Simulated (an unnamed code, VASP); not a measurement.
# Cross-check of TePt between VASP and the unnamed code, part 2 of 2

Aim: how closely do two programs agree when they are given the same cell, functional and k mesh? The cell is taken from a series of VASP runs on this material, whose earlier steps may have relaxed, scaled or displaced it; both programs get it as it stands.

VASP 6.6.1 and the unnamed code.

So far: Set-up; VASP: relaxation of cell and atoms, PBEsol.

## Step 3: unnamed code: relaxation of cell and atoms, PBEsol

Level of this step: the unnamed code beside VASP: Kohn-Sham DFT, plane waves, PBEsol (unnamed code).

The unnamed code runs on its default PAW (the set named soft_2) files.

The same cell, functional, mesh and smearing now go to the unnamed code, which takes its cutoff from its data sets.

input.yaml

```yaml
crystal:
  lattice:
    - [1.9783900835, 1.1422240473, 6.637855232]
    - [-1.9783900835, 1.1422240473, 6.637855232]
    - [0.0, -2.2844480945, 6.637855232]
  atoms:
    - { symbol: Pt, position: [0.6301360531, 0.6301360531, 0.6301360531] }
    - { symbol: Pt, position: [0.3698639469, 0.3698639469, 0.3698639469] }
    - { symbol: Te, position: [0.9015451519, 0.9015451519, 0.9015451519] }
    - { symbol: Te, position: [0.0984548481, 0.0984548481, 0.0984548481] }
hamiltonian:
  xc: pbesol
  pseudopotentials: { kind: paw }
kpoints:
  mp_grid: { grid: [10, 10, 10] }
scf:
  occupations: { method: methfessel_paxton, width: 0.15 }
relax:
  f_tol: 0.01
  max_steps: 60
  cell: { stress_tol: 0.05 }
output:
  forces: true
  stress: true
  write_density: true
  write_potential: true
  elf: true
  volumetric_format: npy
```

Command:

```sh
> dft run input.yaml --threads 4 --pin off --max-ram 9216MiB --backend cpu --events-out ev --progress --plain --runs-dir out
```

Numbers of over 12 decimals in the logs are rounded to 6 here.

Output:

```text
basis.fft_grid_basis auto: the FFT boxes are laid along the combinations [[1, -1, 0], [0, 1, 0], [0, -1, 1]] of the cell's own vectors, 3.957, 7.020 and 3.957 Å long. The dense box has 27×48×27 points. Along the cell's own vectors, as sized, it would have 48×48×48, 3.16 times as many. Of the 12 symmetry operations that the crystal satisfies within crystal.symmetry.tolerance (time reversal apart; of a slab, those that [...]
Engine: dft, aarch64-unknown-linux-gnu
Pseudopotentials: kind: paw
Pseudopotential: Pt, paw, valence charge 18, recommended cutoff 420 eV (normal), Pt.paw
Pseudopotential: Te, paw, valence charge 16, recommended cutoff 420 eV (normal), Te.paw
Functional definition: PBEsol
  exchange = pbesol_x
  correlation = pbesol_c
Crystal: 4 atoms, lattice volume = 90.000 Å³
Basis set: ecut = 420 eV, 1763 PW (Γ), FFT grids on a1−a2, a2, −a2+a3, exchange–correlation on 54×96×54 points (8 copies of the dense FFT grid, shifted against one another)
Bands: 41, of which v1, the nominal top of the filled ones, is band 34 counted from 1 (33 counted from 0)
Symmetry: 12 space group operations
Space group: R-3m (ITA 166), of the structure as read, at distance tolerance 4.5e-5 Å
k-points: 116 of 1000
Non-local potential: Pt, projectors of the file, l = 0: 3, l = 1: 2, l = 2: 2, l = 3: 1
Non-local potential: Te, projectors of the file, l = 0: 2, l = 1: 2, l = 2: 2, l = 3: 2
PAW form: soft (Blöchl's): semilocal exchange-correlation on the pseudo side does not see the compensation charge
PAW frozen core: Pt, regenerated for the run's functional, and the local potential with it (the file was generated under x = pbe(κ = 0.804, μ = 0.219515), c = pbe(β = 0.066725))
PAW frozen core: Te, regenerated for the run's functional, and the local potential with it (the file was generated under x = pbe(κ = 0.804, μ = 0.219515), c = pbe(β = 0.066725))
PAW one-centre angular grid: Pt, 590 points (default); XC on 64 Gauss nodes
PAW one-centre angular grid: Te, 590 points (default); XC on 64 Gauss nodes
Initial density: superposition of atomic densities (neutral atoms: chi_scale 0, normalization atom), corrected by the library's trained network
Initial wavefunctions: pseudopotential atomic-orbital guess
Functional: x = pbesol(κ = 0.804, μ = 0.123457), c = pbesol(β = 0.046)
SCF iter   1: F=—  HF=-38572.020754 eV  |F-HF|=—  |Δ(HF+E_count)|=         —  Δρ=5.07e-3  dr2=2.17e-2  ethr=1.77e-3  ⟨swp⟩=6.5  Hψ=18857  notcnv=0  defer=1
preconditioner: auto → LDOS  [metal: Δε(μ)=0.015 eV  Ē_g=8.785 eV  σ=0.150 eV  W_gap=0.08  n_scr=28 (ndim 8)  ℏωp=22.1 eV  f_vac=0.019  D(μ)=1.90/eV (n_scr^D=16)  β→1.0]
SCF iter   2: F=—  HF=-38572.020113 eV  |F-HF|=—  |Δ(HF+E_count)|=   6.41e-4  S|Δr|=    0.00e0  Δρ=3.33e-3  dr2=1.28e-2  ethr=3.19e-5  ⟨swp⟩=2.0  Hψ=8851  notcnv=0  defer=18
SCF iter   3: F=—  HF=-38572.016053 eV  |F-HF|=—  |Δ(HF+E_count)|=   4.06e-3  S|Δr|=    0.00e0  Δρ=8.34e-4  dr2=8.87e-4  ethr=1.89e-5  ⟨swp⟩=2.0  Hψ=7521  notcnv=0  defer=18
SCF iter   4: F=—  HF=-38572.015827 eV  |F-HF|=—  |Δ(HF+E_count)|=   2.26e-4  S|Δr|=    0.00e0  Δρ=1.62e-4  dr2=3.22e-5  ethr=1.30e-6  ⟨swp⟩=2.0  Hψ=7518  notcnv=0  defer=18
SCF iter   5: F=—  HF=-38572.015818 eV  |F-HF|=—  |Δ(HF+E_count)|=   8.98e-6  S|Δr|=    0.00e0  Δρ=4.93e-5  dr2=2.52e-6  ethr=4.73e-8  ⟨swp⟩=2.0  Hψ=7528  notcnv=0  defer=18
SCF iter   6: F=-38572.015817 eV  HF=-38572.015817 eV  |F-HF|=7.17e-9  |Δ(HF+E_count)|=   4.99e-7  S|Δr|=    0.00e0  Δρ=1.37e-5  dr2=9.18e-8  ethr=1.47e-10  ⟨swp⟩=7.7  Hψ=33504  notcnv=0
SCF 1 converged in 6 iterations: F = -38572.015817 eV  dr2 = 9.18e-8
  greatest PAW one-centre occupation: 1.000 electrons in one spin orbital (limit 2), on the Pt atom at site 1 (counted from 0), in its partial waves of l = 0
relax step   1: F+E_penalty+E_count = -38572.01581735 eV  Δ(F+E_penalty+E_count) = +0.000e0 eV  max|allowed force component| = 1.157e-2 eV/Å  Δτ_max = 0.0000 Å  P = +0.120 GPa  Ω = 90.000 Å³  (6 SCF iters, dr2 threshold 1.00e-7 eV, accepted)
[...]
relax step   2: F+E_penalty+E_count = -38572.01570445 eV  Δ(F+E_penalty+E_count) = +1.129e-4 eV  max|allowed force component| = 2.283e-2 eV/Å  Δτ_max = 0.0014 Å  P = -0.201 GPa  Ω = 90.173 Å³  energy of the carried Pulay correction = -4.834e-5 eV  (4 SCF iters, dr2 threshold 4.67e-8 eV, rejected (line search))
[...]
relax step   3: F+E_penalty+E_count = -38572.01582569 eV  Δ(F+E_penalty+E_count) = -8.342e-6 eV  max|allowed force component| = 2.474e-3 eV/Å  Δτ_max = 0.0002 Å  P = +0.006 GPa  Ω = 90.081 Å³  energy of the carried Pulay correction = -2.263e-5 eV  (7 SCF iters, accepted)
[...]
relax step   4: F+E_penalty+E_count = -38572.01585134 eV  Δ(F+E_penalty+E_count) = -2.565e-5 eV  max|allowed force component| = 2.473e-3 eV/Å  Δτ_max = 0.0000 Å  P = +0.006 GPa  Ω = 90.081 Å³  stress off target by 8.41e-3 GPa  SCF on the basis re-selected at this cell (its energy is not comparable with the rows above)  (4 SCF iters)
basis re-selected at this cell: Δ(F+E_penalty+E_count) = -2.565e-5 eV, ΔP = -0.000 GPa vs the last step (what re-selecting the basis moved, of the pressure what is left beyond the Pulay correction that the steps carried, after the strain that the cell walked since its last selection, with what the two solves' SCF thresholds leave and, on support functions, any second-order correction that the steps lacked; it is no m [...]
SCF converged after 4 iterations
Stability not checked: this state was not tested for a lower state beside it, because cold or Methfessel-Paxton smearing, or corrected tetrahedra, fill the levels in a way that the test cannot read (fill_not_monotonic; see scf.lower_state_search)
Free energy (F): -38572.015851 eV
Harris-Foulkes:  -38572.015851 eV  (|F-HF|=0.00e0)
Internal energy: -38572.015548 eV  (E = F + TS)
E sigma→0 (E₀):  -38572.015776 eV
Entropy (-TS):   -0.000303 eV (-0.076 meV/atom)
Fermi energy:    14.539676 eV
--- Per-component energies (eV) ---
  E_band       = -926.899004
  E_kinetic    = 1642.119906
  E_local      = -6953.011287  (includes V_loc(G=0)·N_el)
  E_nonlocal   = -210.129408
  E_hartree    = 3377.626237
  E_xc         = -769.280347
  E_vxc        = -815.672268  (∫ρ·V_xc dr)
  E_paw        = -27803.718955  (= ΣΔE_a)
  E_vpaw       = -1345.458713  (= ΣTr[D̂ρ^β])
  E_aug_tail   = -0.000076  (compensation charges beyond the density's cutoff)
  E_ewald      = -7856.945211
  E_core_change = 1.323593  (= ΣΔE_core)
  E_smearing   = -0.000303  (= −TS)
  E_closure    = 0.000000  (closes the sum)
  Σ components = -38572.015851   (vs F -38572.015851, Δ=0.00e0)
--- Forces (eV/Å), atoms counted from 1 ---
  atom   1  Pt     0.00000000     0.00000000     0.00104259
  atom   2  Pt     0.00000000    -0.00000000    -0.00104259
  atom   3  Te     0.00000000    -0.00000000    -0.00247271
  atom   4  Te     0.00000000     0.00000000     0.00247271
  max |Σ_I F_I| component: 1.73e-18 eV/Å
--- Stress (GPa, compression-positive) ---
        0.008414       0.000000       0.000000
        0.000000       0.008414      -0.000000
        0.000000      -0.000000       0.000474
  P = ⅓ Tr σ = 0.0058 GPa (0.058 kbar)
--- Band table (eV; the first three rows and the last of 116) ---
  k-point 0: bands = [... 30 lower, 12.8129, 15.1833, 15.1833, 15.4042, 15.7633, 17.4047, 17.4047, 19.1375, ... 3 higher]
  k-point 1: bands = [... 30 lower, 12.8715, 14.1901, 15.1289, 15.7133, 16.4111, 16.6678, 17.1259, 19.5923, ... 3 higher]
  k-point 2: bands = [... 30 lower, 12.8121, 13.2175, 14.7375, 14.9903, 15.9312, 16.5111, 17.5090, 19.3969, ... 3 higher]
  k-point 115: bands = [... 30 lower, 12.8642, 12.8806, 15.7750, 15.7750, 16.4650, 16.4650, 18.0617, 19.0876, ... 3 higher]
--- Relaxed structure (3 steps of the walk, 2 accepted, 1 SCFs on fresh bases) ---
  F+E_penalty+E_count = -38572.01585134 eV   max|allowed force component| = 2.473e-3 eV/Å   (the final SCF, on the basis selected at the relaxed cell)
  cell:  # Å, volume = 90.0809 Å³
    - [1.979115, 1.142642, 6.638965]
    - [-1.979115, 1.142642, 6.638965]
    - [0, -2.285285, 6.638965]
  atoms:
    - { symbol: Pt, position: [0.630144, 0.630144, 0.630144] }
    - { symbol: Pt, position: [0.369856, 0.369856, 0.369856] }
    - { symbol: Te, position: [0.901558, 0.901558, 0.901558] }
    - { symbol: Te, position: [0.098442, 0.098442, 0.098442] }
```

It took 38 s on 4 threads of Arm Neoverse N1, shared host; peak memory 0.63 GiB; 2.5 min of CPU time.

## Step 4: Side by side

Known differences besides the potentials themselves: both relaxations stop at a tolerance, which leaves soft axes loose, and VASP keeps its plane-wave basis; the data sets hold 68 valence electrons in the unnamed code (default PAW (the set named soft_2) files) and 32 in VASP; the cutoff is 420 eV in the unnamed code and 450 eV in VASP; the unnamed code makes its cores anew for this functional, VASP keeps those of its PBE data sets; the unnamed code adds a Pulay correction to the stress that steers its cell, VASP none. Total energies have different zeros and are not compared.

Compared:

| quantity | unnamed code | VASP | difference |
| --- | --- | --- | --- |
| volume (Å³) | 90.08 | 90.00 | +0.09 % |
| edge a after relaxation, in the typed setting (Å) | 7.021 | 7.020 | +0.02 % |

The walks stopped with 0.01 GPa left in the unnamed code and 0.01 GPa in VASP; each walk ends within a tolerance, so the volume difference is uncertain by about these residues over the bulk modulus, most in soft cells.

## Step 5: Summary of results

```json
{"difference in volume (relaxation of cell and atoms, PBEsol)": "0.090 %"}
```

The difference in volume is 0.090 % (relaxation of cell and atoms, PBEsol), within the 1.2 % picked in this series as the mark of a large difference, as far as the stopping tolerances let one tell. How closely two codes agree says nothing of how well the functional describes the real material.

[Lines on the potential files, build, host, timing and source positions are cut from VASP's logs without a mark.]

[Logs are printed without paths, hosts, clocks, repeated set-up lines and the standing remarks that a program may print on its own settings, such as how far it seeks lower states.]

[Hosts, paths, dates, database ids (printed as entryN), source tags and the programs' standing remarks are cut or masked in the printed files.]
